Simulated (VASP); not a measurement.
# Zr2Rh (I4/mcm) in VASP: notebook

Zr2Rh is run at these levels: PBEsol; tasks: single point, relaxation of cell and atoms.

Program: VASP 6.6.1. These are calculated values, not measurements. Logs are shortened: lines on timing, memory, paths and dates and some standing lists are left out, and cuts for length are marked.

### 1 The cell of the first run

The structure is tetragonal, space group I4/mcm (No. 140). The conventional cell has a = 6.453 Å, b = 6.453 Å, c = 5.528 Å, α = 90.00°, β = 90.00°, γ = 90.00°. Within 3.6 Å of Rh (site symmetry 422) lie 2 Rh at 2.76 Å and 8 Zr at 2.78 Å. Within 3.7 Å of Zr (site symmetry m2m) lie 4 Rh at 2.78 Å and 11 Zr at 2.99 to 3.48 Å.

### 2 Single point, PBEsol

Contents of INCAR:

```
PREC = Accurate
ENCUT = 520
EDIFF = 1E-6
ISMEAR = 1
SIGMA = 0.012
LREAL = F
LASPH = T
NELM = 100
ALGO = Normal
ISIF = 2
LWAVE = F
LCHARG = F
GGA = PS
NBANDS = 48
```

Contents of KPOINTS:

```
regular mesh
0
Gamma
  6 6 6
```

Contents of POSCAR:

```
Zr2Rh
1.0
   -3.2265956375      3.2265956375      2.7642255049
    3.2265956375     -3.2265956375      2.7642255049
    3.2265956375      3.2265956375     -2.7642255049
Rh Zr
2 4
Direct
    0.2500000000      0.2500000000      0.0000000000
    0.7500000000      0.7500000000      0.0000000000
    0.6639164500      0.1639164500      0.8278329000
    0.1639164500      0.3360835500      0.5000000000
    0.3360835500      0.8360835500      0.1721671000
    0.8360835500      0.6639164500      0.5000000000
```

Potentials or basis: VASP PAW PBE potentials, release 64 (Rh_pv, Zr_sv).

On the command line:

```console
$ cat potpaw_PBE.64/Rh_pv/POTCAR potpaw_PBE.64/Zr_sv/POTCAR > POTCAR
$ mpirun -np 1 vasp_std > vasp.out
```

OUTCAR:

```text
PREC = Accurate
   ENCUT = 520
   EDIFF = 1E-6
   ISMEAR = 1
   LREAL = F
   LASPH = T
   NELM = 100
   ISIF = 2
   GGA = PS

 ion  position               nearest neighbor table
   1  0.250  0.250  0.000-   2 2.76   2 2.76   3 2.78   5 2.78   4 2.78   6 2.78   6 2.78   4 2.78
                             3 2.78   5 2.78
   2  0.750  0.750  0.000-   1 2.76   1 2.76   3 2.78   5 2.78   6 2.78   4 2.78   4 2.78   6 2.78
                             5 2.78   3 2.78
   3  0.664  0.164  0.828-   1 2.78   2 2.78   1 2.78   2 2.78   5 2.99   5 3.18   5 3.18   6 3.41
                             4 3.41   4 3.41   6 3.41   6 3.48   4 3.48   4 3.48   6 3.48
   4  0.164  0.336  0.500-   2 2.78   1 2.78   1 2.78   2 2.78   6 2.99   6 3.18   6 3.18   3 3.41
                             5 3.41   5 3.41   3 3.41   3 3.48   5 3.48   3 3.48   5 3.48
   5  0.336  0.836  0.172-   1 2.78   2 2.78   1 2.78   2 2.78   3 2.99   3 3.18   3 3.18   6 3.41
                             4 3.41   6 3.41   4 3.41   4 3.48   6 3.48   6 3.48   4 3.48
   6  0.836  0.664  0.500-   1 2.78   2 2.78   2 2.78   1 2.78   4 2.99   4 3.18   4 3.18   5 3.41
                             3 3.41   3 3.41   5 3.41   5 3.48   3 3.48   3 3.48   5 3.48

  LATTYP: Found a body centered tetragonal cell.
 ALAT       =     6.4531912750
 C/A-ratio  =     0.8567003168

  Lattice vectors:

 A1 = (  -3.2265956375,   3.2265956375,   2.7642255049)
 A2 = (   3.2265956375,  -3.2265956375,   2.7642255049)
 A3 = (   3.2265956375,   3.2265956375,  -2.7642255049)

Analysis of symmetry for initial positions (statically):
=====================================================================
 Subroutine PRICEL returns:
 Original cell was already a primitive cell.

 Routine SETGRP: Setting up the symmetry group for a
 body centered tetragonal supercell.

 Subroutine GETGRP returns: Found 16 space group operations
 (whereof  8 operations were pure point group operations)
 out of a pool of 16 trial point group operations.

The static configuration has the point symmetry C_4h.
 The point group associated with its full space group is D_4h.

Analysis of symmetry for dynamics (positions and initial velocities):
=====================================================================
 Subroutine PRICEL returns:
 Original cell was already a primitive cell.

 Routine SETGRP: Setting up the symmetry group for a
 body centered tetragonal supercell.

 Subroutine GETGRP returns: Found 16 space group operations
 (whereof  8 operations were pure point group operations)
 out of a pool of 16 trial point group operations.

The dynamic configuration has the point symmetry C_4h.
 The point group associated with its full space group is D_4h.

 Subroutine INISYM returns: Found 16 space group operations
 (whereof  8 operations are pure point group operations),
 and found     1 'primitive' translations

----------------------------------------------------------------------------------------

                                     Primitive cell

  volume of cell :     115.1125

  direct lattice vectors                    reciprocal lattice vectors
    -3.226595638  3.226595638  2.764225505     0.000000000  0.154962089  0.180882493
     3.226595638 -3.226595638  2.764225505     0.154962089  0.000000000  0.180882493
     3.226595638  3.226595638 -2.764225505     0.154962089  0.154962089  0.000000000

  length of vectors
     5.335052151  5.335052151  5.335052151     0.238184225  0.238184225  0.219149488

  position of ions in fractional coordinates (direct lattice)
     0.250000000  0.250000000  0.000000000
     0.750000000  0.750000000  0.000000000
     0.663916450  0.163916450  0.827832900
     0.163916450  0.336083550  0.500000000
     0.336083550  0.836083550  0.172167100
     0.836083550  0.663916450  0.500000000

  ion indices of the primitive-cell ions
   primitive index   ion index
                 1           1
                 2           2
                 3           3
                 4           4
                 5           5
                 6           6

----------------------------------------------------------------------------------------

 KPOINTS: regular mesh

Automatic generation of k-mesh.
 Grid dimensions read from file:
 generate k-points for:    6    6    6

 Generating k-lattice:

  Cartesian coordinates                     Fractional coordinates (reciprocal lattice)
     0.000000000  0.025827015  0.030147082     0.166666667  0.000000000  0.000000000
     0.025827015  0.000000000  0.030147082     0.000000000  0.166666667  0.000000000
     0.025827015  0.025827015  0.000000000     0.000000000  0.000000000  0.166666667

  Length of vectors
     0.039697371  0.039697371  0.036524915

  Shift w.r.t. Gamma in fractional coordinates (k-lattice)
     0.000000000  0.000000000  0.000000000

 Subroutine IBZKPT returns following result:
 ===========================================

 Found     30 irreducible k-points:

 Following reciprocal coordinates:
            Coordinates               Weight
  0.000000  0.000000  0.000000      1.000000
  0.166667 -0.000000  0.000000      8.000000
  0.333333 -0.000000  0.000000      8.000000
  0.500000  0.000000  0.000000      4.000000
  0.166667  0.166667  0.000000      8.000000
  0.333333  0.166667  0.000000     16.000000
[... 16 lines left out ...]
 -0.333333 -0.333333  0.166667      8.000000
 -0.166667 -0.333333  0.166667      8.000000
 [... further k-points ...]
   k-points           NKPTS =     30   k-points in BZ     NKDIM =     30   number of bands    NBANDS=     48
   number of dos      NEDOS =    301   number of ions     NIONS =      6
   total plane-waves  NPLWV =  64000
   dimension x,y,z NGX =    40 NGY =   40 NGZ =   40
   dimension x,y,z NGXF=    80 NGYF=   80 NGZF=   80
   ions per type =               2   4
   NGX,Y,Z   is equivalent  to a cutoff of  12.46, 12.46, 12.46 a.u.
   NGXF,Y,Z  is equivalent  to a cutoff of  24.93, 24.93, 24.93 a.u.
 SYSTEM =  unknown system
   PREC   = accura    normal or accurate (medium, high low for compatibility)
   ISTART =      0    job   : 0-new  1-cont  2-samecut
   ICHARG =      2    charge: 1-file 2-atom 10-const
   ISPIN  =      1    spin polarized calculation?
   LNONCOLLINEAR =      F non collinear calculations
   LSORBIT =      F    spin-orbit coupling
   LASPH  =      T    aspherical Exc in radial PAW
   ENCUT  =  520.0 eV  38.22 Ry    6.18 a.u.   9.92  9.92  9.92*2*pi/ulx,y,z
   NELM   =    100;   NELMIN=  2; NELMDL= -5     # of ELM steps
   EDIFF  = 0.1E-05   stopping-criterion for ELM
   LREAL  =      F    real-space projection
   EDIFFG = 0.1E-04   stopping-criterion for IOM
   NSW    =      0    number of steps for IOM
   IBRION =     -1    ionic relax: 0-MD 1-quasi-New 2-CG
   NFREE  =      0    steps in history (QN), initial steepest desc. (CG)
   ISIF   =      2    stress and relaxation
   ISYM   =      2    0-nonsym 1-usesym 2-fastsym
   POTIM  = 0.5000    time-step for ionic-motion
   TEBEG  =    0.0;   TEEND  =   0.0 temperature during run
   PSTRESS=    0.0 pullay stress
   NELECT =      78.0000    total number of electrons
   NUPDOWN=      -1.0000    fix difference up-down
   EMIN   =  10.00;   EMAX   =-10.00  energy-range for DOS
   EFERMI =   0.00;   METHOD = LEGACY
   ISMEAR =     1;   SIGMA  =   0.01  broadening in eV -4-tet -1-fermi 0-gaus
   EFERMI_NEDOS =   21; number of points for ismear=-14 and -15
   IALGO  =     38    algorithm
   IMIX   =      4    mixing-type and parameters
     AMIX     =   0.40;   BMIX     =  1.00
     AMIX_MAG =   1.60;   BMIX_MAG =  1.00
  volume/ion in A,a.u.               =      19.19       129.47
  Fermi-wavevector in a.u.,A,eV,Ry     =   1.437912  2.717259 28.131266  2.067590
  Thomas-Fermi vector in A             =   2.556937
   LORBIT       =      0    0 simple, 1 ext, 2 COOP (PROOUT), +10 PAW based schemes
   GGA     = PS    functional components
   LHFCALC =     F    Hartree Fock is set to
   AEXX    =    0.0000 exact exchange contribution
   IVDW    =     0    specifies the selected vdW correction
   LEPSILON=     F    determine dielectric tensor
   LRPA    =     F    only Hartree local field effects (RPA)
 non-spin polarized calculation
 Methfessel and Paxton  Order N= 1 SIGMA  =   0.01
  energy-cutoff  :      520.00
  volume of cell :      115.11
 maximum number of plane-waves:      3140
   NGX = 19   NGY = 19   NGZ = 19

 number of electron      78.0000011 magnetization

 Free energy of the ion-electron system (eV)
  ---------------------------------------------------
  ext. energy  EPLUGINS =         0.00000000
  ---------------------------------------------------
  free energy    TOTEN  =       -55.99795337 eV

  energy without entropy =      -55.99778450  energy(sigma->0) =      -55.99789708

 E-fermi :   9.9290     XC(G=0): -12.1164

 val. band max:        9.9236866906   @ k =  -0.3333   0.5000   0.1667
 cond. band min:       9.9345854723   @ k =   0.1667  -0.0000   0.0000
 fundamental gap:      0.0108987817
 Fermi energy:         9.9290045662

 k-point     1 :       0.0000    0.0000    0.0000
  band No.  band energies     occupation
      1     -38.5547      2.00000
      2     -38.4757      2.00000
      3     -38.4132      2.00000
      4     -38.4132      2.00000
      5     -36.5745      2.00000
      6     -36.4300      2.00000
[... 40 lines left out ...]
     47      11.8067      0.00000
     48      12.5018      0.00000

 k-point     2 :       0.1667   -0.0000    0.0000
  band No.  band energies     occupation
      1     -38.5475      2.00000
      2     -38.4759      2.00000
      3     -38.4215      2.00000
      4     -38.4181      2.00000
      5     -36.5531      2.00000
      6     -36.4269      2.00000
[... 40 lines left out ...]
     47      12.1620      0.00000
     48      12.7380      0.00000

 k-point     3 :       0.3333   -0.0000    0.0000
  band No.  band energies     occupation
      1     -38.5270      2.00000
      2     -38.4793      2.00000
      3     -38.4386      2.00000
      4     -38.4300      2.00000
      5     -36.4956      2.00000
      6     -36.4189      2.00000
[... 40 lines left out ...]
     47      12.4161      0.00000
     48      13.2211      0.00000

 k-point     4 :       0.5000    0.0000    0.0000
  band No.  band energies     occupation
      1     -38.4991      2.00000
      2     -38.4991      2.00000
      3     -38.4413      2.00000
      4     -38.4413      2.00000
      5     -36.4212      2.00000
      6     -36.4212      2.00000
[... 958 lines left out ...]
     47      12.4561      0.00000
     48      13.1164      0.00000

 k-point    23 :      -0.3333   -0.3333    0.1667
  band No.  band energies     occupation
      1     -38.4988      2.00000
      2     -38.4860      2.00000
      3     -38.4619      2.00000
      4     -38.4430      2.00000
      5     -36.4866      2.00000
      6     -36.4124      2.00000
[... 40 lines left out ...]
     47      12.2167      0.00000
     48      13.1934      0.00000

 k-point    24 :      -0.1667   -0.3333    0.1667
  band No.  band energies     occupation
      1     -38.5160      2.00000
      2     -38.4735      2.00000
      3     -38.4467      2.00000
      4     -38.4446      2.00000
      5     -36.4227      2.00000
      6     -36.4177      2.00000
[... 40 lines left out ...]
     47      12.4733      0.00000
     48      12.7568      0.00000

 [... further k-points ...]
[... 5 lines left out ...]
  --------------------------------------------------------------------------------------
  -------------------------------------------------------------------------------------
  Total        0.0730693      0.0730693      0.0333359      0.0000000      0.0000000      0.0000000
  in kB        1.0170042      1.0170042      0.4639816      0.0000000      0.0000000      0.0000000
  external PRESSURE =       0.8326633 kB  Pullay stress =       0.0000000 kB

 VOLUME and BASIS-vectors are now :
 -----------------------------------------------------------------------------
  energy-cutoff  :      520.00
  volume of cell :      115.11
      direct lattice vectors                 reciprocal lattice vectors
    -3.226595638  3.226595638  2.764225505     0.000000000  0.154962089  0.180882493
     3.226595638 -3.226595638  2.764225505     0.154962089  0.000000000  0.180882493
     3.226595638  3.226595638 -2.764225505     0.154962089  0.154962089  0.000000000

 POSITION                                       TOTAL-FORCE (eV/Angst)
 -----------------------------------------------------------------------------------
      0.00000      0.00000      1.38211         0.000000     -0.000000      0.000000
      0.00000      0.00000      4.14634        -0.000000     -0.000000      0.000000
      1.05778      4.28438      0.00000         0.000880      0.000880     -0.000000
      2.16881      1.05778      0.00000        -0.000880      0.000880      0.000000
      2.16881     -1.05778      2.76423        -0.000880     -0.000880      0.000000
      1.05778      2.16881      2.76423         0.000880     -0.000880      0.000000
 -----------------------------------------------------------------------------------
    total drift:                                0.000000     -0.000000      0.000000

  FREE ENERGIE OF THE ION-ELECTRON SYSTEM (eV)
  ---------------------------------------------------
  free  energy   TOTEN  =       -55.9979533655 eV

  energy  without entropy=      -55.9977845008  energy(sigma->0) =      -55.99789708
```

It took 2.4 min on 1 thread of AMD EPYC 7R13 (Zen 3), shared host; peak memory 0.28 GiB.

What came out:

```
Free energy            : -55.9980 eV
Pressure               : 0.1 GPa
Band gap on the k mesh : zero (bands 39 and 40 overlap by 0.87 eV)
```

Levels at points of the mesh, in eV from the Fermi level:
```
           k point  band 35  band 36  band 37  band 38  band 39  band 40  band 41  band 42  band 43  band 44
(0.00, 0.00, 0.00)    -0.76    -0.76    -0.58     0.37     0.46     0.46     0.47     0.47     1.21     1.58
(0.50, 0.00, 0.00)    -1.57    -1.57    -0.28    -0.28    -0.04    -0.04     0.85     0.85     1.26     1.26
(0.50, 0.50, 0.00)    -1.04    -0.61    -0.44    -0.37     0.09     0.10     0.36     0.71     0.93     1.68
(0.50, 0.50, 0.50)    -1.67    -1.67    -0.43    -0.20    -0.13    -0.13     0.08     1.73     1.73     1.86
```

Caveat: the PAW data sets were made with another functional, which shifts forces and pressure a little.

### 3 Relaxation of cell and atoms, PBEsol

This run uses another cell than the first one, of 19.13 Å³/atom.

Contents of INCAR:

```
ALGO = Normal ; EDIFF = 1E-6
EDIFFG = -0.03 ; ENCUT = 600
GGA = PS ; IBRION = 2
ISIF = 3 ; ISMEAR = 1
LASPH = T ; LCHARG = F
LREAL = F ; LWAVE = F
NELM = 100 ; NSW = 80
PREC = Accurate ; SIGMA = 0.012
```

Contents of KPOINTS:

```
k-points
0
Gamma
  6 6 6
```

Contents of POSCAR:

```
Zr2Rh
1.0
   -3.2156149200      3.2156149200      2.7745569000
    3.2156149200     -3.2156149200      2.7745569000
    3.2156149200      3.2156149200     -2.7745569000
Rh Zr
2 4
Direct
    0.2500000000      0.2500000000      0.0000000000
    0.7500000000      0.7500000000      0.0000000000
    0.6667000000      0.1667000000      0.8334000000
    0.1667000000      0.3333000000      0.5000000000
    0.3333000000      0.8333000000      0.1666000000
    0.8333000000      0.6667000000      0.5000000000
```

Potentials or basis: VASP PAW PBE potentials, release 64 (Rh_pv, Zr_sv).

On the command line:

```console
$ cat potpaw_PBE.64/Rh_pv/POTCAR potpaw_PBE.64/Zr_sv/POTCAR > POTCAR
$ mpirun -np 1 vasp_std > vasp.out
```

It took 23 min on 1 thread of AMD EPYC 7R13 (Zen 3), shared host; peak memory 0.4 GiB.

The run converged. Its results:

```
Free energy                           : -55.9991 eV
Relaxed volume                        : 19.18 Å³/atom
Relaxed cell                          : a = 5.334 Å, b = 5.334 Å, c = 5.334 Å, α = 105.59°, β = 105.59°, γ = 117.54°
Space group after relaxing (to 0.1 Å) : I4/mcm (No. 140)
Energy gained by relaxing             : 2.2 meV/atom
Ionic steps                           : 10
Pressure after relaxing               : 0.1 GPa
Largest force after relaxing          : 0.020 eV/Å
Band gap on the k mesh                : zero (bands 39 and 40 overlap by 0.87 eV)
```

Forces in eV/Å, atoms in the order of the input:
```
Rh   0.000  0.000  0.000
Rh   0.000  0.000  0.000
Zr   0.014  0.014  0.000
Zr  -0.014  0.014  0.000
Zr  -0.014 -0.014  0.000
Zr   0.014 -0.014  0.000
```

Stress tensor (GPa, compression positive):
```
0.15 0.00 0.00
0.00 0.15 0.00
0.00 0.00 0.00
```

The path:
| step | energy change (eV) | largest force (eV/Å) | pressure (GPa) | volume (Å³) |
| --- | --- | --- | --- | --- |
| 1 | 0.0000 | 0.2150 | 1.23 | 114.76 |
| 2 | 0.0024 | 0.0349 | -2.17 | 117.21 |
| 3 | -0.0063 | 0.1278 | -0.36 | 115.89 |
| 4 | -0.0098 | 0.0871 | -0.22 | 115.64 |
| 5 | -0.0115 | 0.0293 | 0.16 | 115.10 |
| 6 | -0.0120 | 0.0095 | 0.04 | 115.28 |
| 7 | -0.0127 | 0.0098 | -0.11 | 115.30 |
| 8 | -0.0130 | 0.0278 | -0.22 | 115.32 |
| 9 | -0.0132 | 0.0140 | 0.23 | 114.95 |
| 10 | -0.0133 | 0.0197 | 0.10 | 115.08 |

Final structure:
```
Rh Zr
1.0
    -3.22533    3.22533    2.76552
     3.22533   -3.22533    2.76552
     3.22533    3.22533   -2.76552
Rh Zr
2 4
Direct
  0.25000 0.25000 0.00000
  0.75000 0.75000 0.00000
  0.66372 0.16372 0.82745
  0.16372 0.33628 0.50000
  0.33628 0.83628 0.17255
  0.83628 0.66372 0.50000
```

Levels at points of the mesh, in eV from the Fermi level:
| k point | band 35 | band 36 | band 37 | band 38 | band 39 | band 40 | band 41 | band 42 | band 43 | band 44 |
| --- | --- | --- | --- | --- | --- | --- | --- | --- | --- | --- |
| (0.00, 0.00, 0.00) | -0.76 | -0.76 | -0.59 | 0.37 | 0.46 | 0.46 | 0.47 | 0.47 | 1.21 | 1.58 |
| (0.50, 0.00, 0.00) | -1.57 | -1.57 | -0.28 | -0.28 | -0.04 | -0.04 | 0.85 | 0.85 | 1.26 | 1.26 |
| (0.50, 0.50, 0.00) | -1.04 | -0.62 | -0.44 | -0.36 | 0.09 | 0.09 | 0.36 | 0.72 | 0.94 | 1.68 |
| (0.50, 0.50, 0.50) | -1.67 | -1.67 | -0.43 | -0.20 | -0.12 | -0.12 | 0.08 | 1.74 | 1.74 | 1.85 |

Caveat: the PAW data sets were made with another functional, which shifts forces and pressure a little.
